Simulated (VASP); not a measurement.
## Ta2Se under strain

Aim: follow the pressure of Ta2Se through compression, expansion and shear. All runs use PBEsol. Left out of this account: 1 further run (fields: a reference on another mesh). The start is a cell from a database of measured crystal structures.

Calculated with VASP 6.6.1; PBEsol; plane waves and PAW (Ta_pv, Se).

## Step 1: Set-up

The structure is tetragonal, space group P4/nmm (No. 129). The conventional cell has a = 3.375 Å, b = 3.375 Å, c = 9.832 Å, α = 90.00°, β = 90.00°, γ = 90.00°. Nearest to Ta lie 4 Se at 2.67 Å and 4 Ta at 2.90 Å. Nearest to Ta lie 8 Ta at 2.83 to 2.90 Å and 1 Se at 2.84 Å. Nearest to Se lie 5 Ta at 2.67 to 2.84 Å. Farther neighbours and most contacts between anions are not listed.

## Step 2: Bands, cell as listed

Levels along the symmetry lines show where the bands peak and cross; KPOINTS_OPT computes them in the converged potential. PBEsol restores the gradient expansion of exchange and is tuned for the cells of solids.

File INCAR:

```
SYSTEM = Ta2Se
PREC = Accurate
ENCUT = 400
EDIFF = 1E-06
NELM = 100
ISMEAR = -1
SIGMA = 0.05
LREAL = .FALSE.
ALGO = Normal
GGA = PS
NBANDS = 44
LASPH = .TRUE.
LORBIT = 11
LWAVE = .FALSE.
LCHARG = .FALSE.
KPAR = 4
```

File POSCAR:

```
Ta2Se
1.0
    3.3750000000      0.0000000000      0.0000000000
    0.0000000000      3.3750000000      0.0000000000
    0.0000000000      0.0000000000      9.8320000000
Ta Se
4 2
Direct
    0.5000000000      0.0000000000      0.7553000000
    0.0000000000      0.5000000000      0.2447000000
    0.5000000000      0.0000000000      0.0776000000
    0.0000000000      0.5000000000      0.9224000000
    0.5000000000      0.0000000000      0.3665000000
    0.0000000000      0.5000000000      0.6335000000
```

File KPOINTS:

```
Automatic mesh
0
Gamma
9 9 3
0 0 0
```

File KPOINTS_OPT:

```
Line mode
16
Line-mode
Reciprocal
  0.00000000   0.00000000   0.00000000 GAMMA
  0.00000000   0.50000000   0.00000000 X

  0.00000000   0.50000000   0.00000000 X
  0.50000000   0.50000000   0.00000000 M

  0.50000000   0.50000000   0.00000000 M
  0.00000000   0.00000000   0.00000000 GAMMA

  0.00000000   0.00000000   0.00000000 GAMMA
  0.00000000   0.00000000   0.50000000 Z

  0.00000000   0.00000000   0.50000000 Z
  0.00000000   0.50000000   0.50000000 R

  0.00000000   0.50000000   0.50000000 R
  0.50000000   0.50000000   0.50000000 A

  0.50000000   0.50000000   0.50000000 A
  0.00000000   0.00000000   0.50000000 Z

  0.00000000   0.50000000   0.00000000 X
  0.00000000   0.50000000   0.50000000 R

  0.50000000   0.50000000   0.00000000 M
  0.50000000   0.50000000   0.50000000 A
```

The projector-augmented-wave data sets are Ta_pv and Se (PBE family, release 64).

Command:

```
mpirun -np 4 vasp_std
```

Output:

```text
[banner, memory and clock lines left out]
running    4 mpi-ranks, on    1 nodes
 distrk:  each k-point on    1 cores,    4 groups
 distr:  one band on    1 cores,    1 groups

 POSCAR found type information on POSCAR TaSe
 POSCAR found :  2 types and       6 ions
|                                                                             |
|               ----> ADVICE to this user running VASP <----                  |
|                                                                             |
|     You enforced a specific xc type in the INCAR file but a different       |
|     [... a line on the potential file left out ...]
|     I HOPE YOU KNOW WHAT YOU ARE DOING!                                     |
|                                                                             |

 LDA part: xc-table for (Slater+PW92), standard interpolation
 POSCAR, INCAR and KPOINTS ok, starting setup
 FFT: planning ... GRIDC
 FFT: planning ... GRID_SOFT
 FFT: planning ... GRID
 WAVECAR not read
 entering main loop
       N       E                     dE             d eps       ncg     rms          rms(c)
DAV:   1     0.461765870698E+03    0.46177E+03   -0.25272E+04  2648   0.104E+03
DAV:   2    -0.417876836066E+02   -0.50355E+03   -0.48378E+03  2992   0.339E+02
DAV:   3    -0.645116905662E+02   -0.22724E+02   -0.22154E+02  3188   0.694E+01
DAV:   4    -0.648764405054E+02   -0.36475E+00   -0.36264E+00  3080   0.863E+00
DAV:   5    -0.648801902854E+02   -0.37498E-02   -0.37473E-02  3060   0.856E-01    0.297E+01
DAV:   6    -0.621237430727E+02    0.27564E+01   -0.12951E+01  3100   0.236E+01    0.143E+01
DAV:   7    -0.617055684121E+02    0.41817E+00   -0.92273E+00  3240   0.125E+01    0.835E+00
DAV:   8    -0.607708969720E+02    0.93467E+00   -0.28195E+00  3096   0.103E+01    0.987E-01
DAV:   9    -0.607814917312E+02   -0.10595E-01   -0.19571E-01  3028   0.211E+00    0.558E-01
DAV:  10    -0.607802625634E+02    0.12292E-02   -0.59205E-03  3224   0.407E-01    0.208E-01
DAV:  11    -0.607799521808E+02    0.31038E-03   -0.11439E-03  3272   0.162E-01    0.894E-02
DAV:  12    -0.607799426795E+02    0.95013E-05   -0.18732E-04  3064   0.779E-02    0.223E-02
DAV:  13    -0.607799401751E+02    0.25044E-05   -0.29247E-05  3104   0.288E-02    0.130E-02
DAV:  14    -0.607799378782E+02    0.22969E-05   -0.46728E-06  2620   0.120E-02    0.251E-03
DAV:  15    -0.607799379699E+02   -0.91680E-07   -0.37692E-07  1504   0.324E-03
   1 F= -.60779938E+02 E0= -.60765534E+02  d E =-.288089E-01
 Start KPOINTS_OPT (optional k-point list driver)
k-point batch [1-30\144]
       N       E                     dE             ncg
DAV:   1    -0.322140255626E+04   -0.38752E+05     2648
DAV:   2    -0.181755461351E+05   -0.14954E+05     3000
DAV:   3    -0.188567876008E+05   -0.68124E+03     3204
DAV:   4    -0.188686704359E+05   -0.11883E+02     3080
DAV:   5    -0.188688210454E+05   -0.15061E+00     3100
DAV:   6    -0.188688242688E+05   -0.32234E-02     3144
DAV:   7    -0.188688243592E+05   -0.90376E-04     3132
DAV:   8    -0.188688243614E+05   -0.22160E-05     2460
DAV:   9    -0.188688243616E+05   -0.15540E-06     1864
[...]
k-point batch [121-144\144]
       N       E                     dE             ncg
DAV:   1     0.620503088711E+04   -0.47028E+05     2160
DAV:   2    -0.562851604842E+04   -0.11834E+05     2384
DAV:   3    -0.615051067905E+04   -0.52199E+03     2612
DAV:   4    -0.615845623436E+04   -0.79456E+01     2544
DAV:   5    -0.615853688012E+04   -0.80646E-01     2484
DAV:   6    -0.615853830038E+04   -0.14203E-02     2576
DAV:   7    -0.615853833054E+04   -0.30161E-04     2504
DAV:   8    -0.615853833130E+04   -0.76552E-06     2000
```

The job ended after 64 s (4 MPI ranks of Intel Xeon Platinum 8375C at 2.90GHz (Ice Lake), shared host; peak memory 1.1 GiB; 4.2 min of CPU time).

The logs omit lines about the potential files and the build; timing stands in the text.

From OUTCAR (step 2):

```text
ion  position               nearest neighbor table
   1  0.500  0.000  0.755-   6 2.67   6 2.67   6 2.67   6 2.67   4 2.90   4 2.90   4 2.90   4 2.90
                             3 3.17
   2  0.000  0.500  0.245-   5 2.67   5 2.67   5 2.67   5 2.67   3 2.90   3 2.90   3 2.90   3 2.90
                             4 3.17
   3  0.500  0.000  0.078-   4 2.83   4 2.83   4 2.83   4 2.83   5 2.84   2 2.90   2 2.90   2 2.90
                             2 2.90   1 3.17
   4  0.000  0.500  0.922-   3 2.83   3 2.83   3 2.83   3 2.83   6 2.84   1 2.90   1 2.90   1 2.90
                             1 2.90   2 3.17
   5  0.500  0.000  0.367-   2 2.67   2 2.67   2 2.67   2 2.67   3 2.84
   6  0.000  0.500  0.633-   1 2.67   1 2.67   1 2.67   1 2.67   4 2.84

  LATTYP: Found a simple tetragonal cell.
 ALAT       =     3.3750000000
 C/A-ratio  =     2.9131851852

 Subroutine GETGRP returns: Found 16 space group operations
 (whereof  8 operations were pure point group operations)

The static configuration has the point symmetry D_2d.
 The point group associated with its full space group is D_4h.

 Found     30 irreducible k-points:

   k-points           NKPTS =     30   k-points in BZ     NKDIM =     30   number of bands    NBANDS=     44

   dimension x,y,z NGX =    24 NGY =   24 NGZ =   64
   dimension x,y,z NGXF=    48 NGYF=   48 NGZF=  128

   ENCUT  =  400.0 eV  29.40 Ry    5.42 a.u.   5.50  5.50 16.03*2*pi/ulx,y,z

   NELECT =      56.0000    total number of electrons

 k-points in reciprocal lattice and weights: Automatic mesh
   0.00000000  0.00000000  0.00000000       0.004
   0.11111111  0.00000000  0.00000000       0.016
   0.22222222  0.00000000  0.00000000       0.016
   0.33333333  0.00000000  0.00000000       0.016
   0.44444444  0.00000000  0.00000000       0.016
   0.11111111  0.11111111  0.00000000       0.016
   0.22222222  0.11111111  0.00000000       0.033
   0.33333333  0.11111111  0.00000000       0.033
   0.44444444  0.11111111  0.00000000       0.033
[...]
0.44444444  0.33333333  0.33333333       0.066
   0.44444444  0.44444444  0.33333333       0.033

 average (electrostatic) potential at core
       1 -36.6775       2 -36.6775       3 -35.7603       4 -35.7603       5 -53.1592
       6 -53.1592

 E-fermi :   6.2929

 k-point     1 :       0.0000    0.0000    0.0000
  band No.  band energies     occupation
    ...
     22       3.1443      2.00000
     23       3.6988      2.00000
     24       3.6988      2.00000
     25       5.0476      2.00000
     26       6.1545      1.88173
     27       6.4603      0.06789
     28       6.4603      0.06789
     29       6.6824      0.00083
     30       6.6824      0.00083
     31       6.9595      0.00000
    ...

 k-point     2 :       0.1111    0.0000    0.0000
  band No.  band energies     occupation
    ...
     24       3.8407      2.00000
     25       5.2515      2.00000
     26       5.9860      1.99569
     27       6.0244      1.99072
     28       6.3076      0.85418
     29       6.3870      0.26433
     30       6.5810      0.00626
     31       7.0106      0.00000
     32       7.7885      0.00000
     33       7.9456      0.00000
    ...

 k-point     3 :       0.2222    0.0000    0.0000
  band No.  band energies     occupation
    ...
     24       4.3116      2.00000
     25       5.0237      2.00000
     26       5.1888      2.00000
     27       5.8580      1.99967
     28       6.0873      1.96774
     29       6.3959      0.22584
     30       6.9688      0.00000
     31       6.9795      0.00000
     32       7.2285      0.00000
     33       7.6036      0.00000
    ...

  Total       -1.8258194     -1.8258194     -1.9208883      0.0000000      0.0000000     -0.0000000
  in kB      -26.1203495    -26.1203495    -27.4804136      0.0000000      0.0000000     -0.0000000
  external PRESSURE =     -26.5737042 kB  Pullay stress =       0.0000000 kB

  energy-cutoff  :      400.00
  volume of cell :      111.99
      direct lattice vectors                 reciprocal lattice vectors
     3.375000000  0.000000000  0.000000000     0.296296296  0.000000000  0.000000000
     0.000000000  3.375000000  0.000000000     0.000000000  0.296296296  0.000000000
     0.000000000  0.000000000  9.832000000     0.000000000  0.000000000  0.101708706

 POSITION                                       TOTAL-FORCE (eV/Angst)
 -----------------------------------------------------------------------------------
      1.68750      0.00000      7.42611        -0.000000      0.000000      0.217531
      0.00000      1.68750      2.40589         0.000000      0.000000     -0.217531
      1.68750      0.00000      0.76296         0.000000      0.000000     -0.142553
      0.00000      1.68750      9.06904        -0.000000     -0.000000      0.142553
      1.68750      0.00000      3.60343         0.000000      0.000000     -0.105133
      0.00000      1.68750      6.22857        -0.000000      0.000000      0.105133
 -----------------------------------------------------------------------------------
    total drift:                                0.000000      0.000000      0.000000

  FREE ENERGIE OF THE ION-ELECTRON SYSTEM (eV)
  ---------------------------------------------------
  free  energy   TOTEN  =       -60.7799379699 eV

  energy  without entropy=      -60.7511290536  energy(sigma->0) =      -60.76553351

 total charge
# of ion       s       p       d       tot
------------------------------------------
    1        0.318   6.155   2.390   8.863
    2        0.318   6.155   2.390   8.863
    3        0.353   6.179   2.398   8.930
    4        0.353   6.179   2.398   8.930
    5        1.466   2.355   0.075   3.896
    6        1.466   2.355   0.075   3.896
--------------------------------------------------
tot          4.273  29.378   9.728  43.379

[... 3 further parts left out ...]
```

The k-mesh is coarse for a metal. Spin-orbit coupling is off here; with elements this heavy it splits and shifts levels by tenths of an eV or more. The PAW data sets were made with PBE, which is usual practice but a small mismatch for other functionals. At this level the cell is under a tension of 2.7 GPa, so at these settings it is away from equilibrium.

This step gave:

```
SCF cycles              : 15
electrons               : 56
bands                   : 44
irreducible k-points    : 30
symmetry operations     : 16
free energy (TOTEN)     : -60.7799 eV
energy at zero smearing : -60.7655 eV
Fermi energy            : 6.293 eV
pressure                : -2.657 GPa
metallic                : yes
```

The electronic bands at the labelled points (eV, zero at the Fermi level; # counts the bands kept):

```tsv
point	#11	#12	#13	#14	#15	#16	#17	#18
Γ	-1.25	-0.14	0.17	0.17	0.39	0.39	0.67	1.24
0.47 of the way	-1.32	-1.17	-0.42	-0.20	0.08	0.56	0.76	1.01
X	-1.38	-1.38	-1.19	-1.19	0.56	0.56	1.25	1.25
0.47 of the way	-1.74	-1.74	-1.34	-1.34	0.40	0.40	2.32	2.32
M	-1.91	-1.91	-0.38	-0.38	1.28	1.28	2.75	2.75
0.47 of the way	-2.26	-1.72	-1.44	-0.65	0.31	0.78	1.92	1.92
Γ	-1.25	-0.14	0.17	0.17	0.39	0.39	0.67	1.24
0.47 of the way	-1.22	-0.14	0.17	0.17	0.38	0.38	0.66	1.06
Z	-1.20	-0.14	0.17	0.17	0.37	0.37	0.66	0.87
0.53 of the way	-1.34	-0.85	-0.61	-0.12	0.21	0.26	0.58	0.74
R	-1.43	-1.43	-1.01	-1.01	0.76	0.76	1.49	1.49
0.47 of the way	-1.78	-1.78	-1.25	-1.25	0.27	0.27	2.28	2.28
A	-1.91	-1.91	-0.35	-0.35	0.72	0.72	2.81	2.81
0.53 of the way	-1.83	-1.61	-1.28	-0.87	-0.01	1.16	1.36	1.93
Z	-1.20	-0.14	0.17	0.17	0.37	0.37	0.66	0.87
jump to X	-1.38	-1.38	-1.19	-1.19	0.56	0.56	1.25	1.25
0.53 of the way	-1.41	-1.41	-1.06	-1.06	0.66	0.66	1.37	1.37
R	-1.43	-1.43	-1.01	-1.01	0.76	0.76	1.49	1.49
jump to M	-1.91	-1.91	-0.38	-0.38	1.28	1.28	2.75	2.75
0.47 of the way	-1.91	-1.91	-0.37	-0.37	1.02	1.02	2.78	2.78
A	-1.91	-1.91	-0.35	-0.35	0.72	0.72	2.81	2.81
```

Of the projections kept (Ta, Se), the largest for each band there; the rest of the weight can lie on other orbitals:

```tsv
point	#11	#12	#13	#14	#15	#16	#17	#18
Γ	Ta 0.96	Ta 0.99	Ta 0.99	Ta 0.99	Ta 0.92	Ta 0.92	Ta 0.97	Ta 0.64
X	Ta 0.95	Ta 0.95	Ta 0.81	Ta 0.81	Ta 0.93	Ta 0.93	Ta 0.80	Ta 0.80
M	Ta 1.00	Ta 1.00	Ta 0.97	Ta 0.97	Ta 0.89	Ta 0.89	Ta 0.90	Ta 0.90
Γ	Ta 0.96	Ta 0.99	Ta 0.99	Ta 0.99	Ta 0.92	Ta 0.92	Ta 0.97	Ta 0.64
Z	Ta 0.96	Ta 0.99	Ta 0.99	Ta 0.99	Ta 0.94	Ta 0.94	Ta 0.97	Ta 0.57
R	Ta 0.95	Ta 0.95	Ta 0.93	Ta 0.93	Ta 0.88	Ta 0.88	Ta 0.81	Ta 0.81
```

Force by atom:

```tsv
atom	x (eV/Å)	y (eV/Å)	z (eV/Å)	size
Ta1	0.000	0.000	0.218	0.218
Ta2	0.000	0.000	-0.218	0.218
Ta3	0.000	0.000	-0.143	0.143
Ta4	0.000	0.000	0.143	0.143
Se5	0.000	0.000	-0.105	0.105
Se6	0.000	0.000	0.105	0.105
```

There is no gap at this level.

(Part 1 of 4 ends here.)

[Lines on the potential files, build, host, timing and source positions are cut from VASP's logs without a mark.]

[Logs are printed without paths, hosts, clocks, repeated set-up lines and the standing remarks that a program may print on its own settings, such as how far it seeks lower states.]

[Hosts, paths, dates, database ids (printed as entryN), source tags and the programs' standing remarks are cut or masked in the printed files.]

[A measured line is paired with the nearest computed mode of its activity, which favours agreement.]

[In band tables of VASP the shares of atoms and orbitals are scaled to a sum of 1 inside the atoms' spheres.]
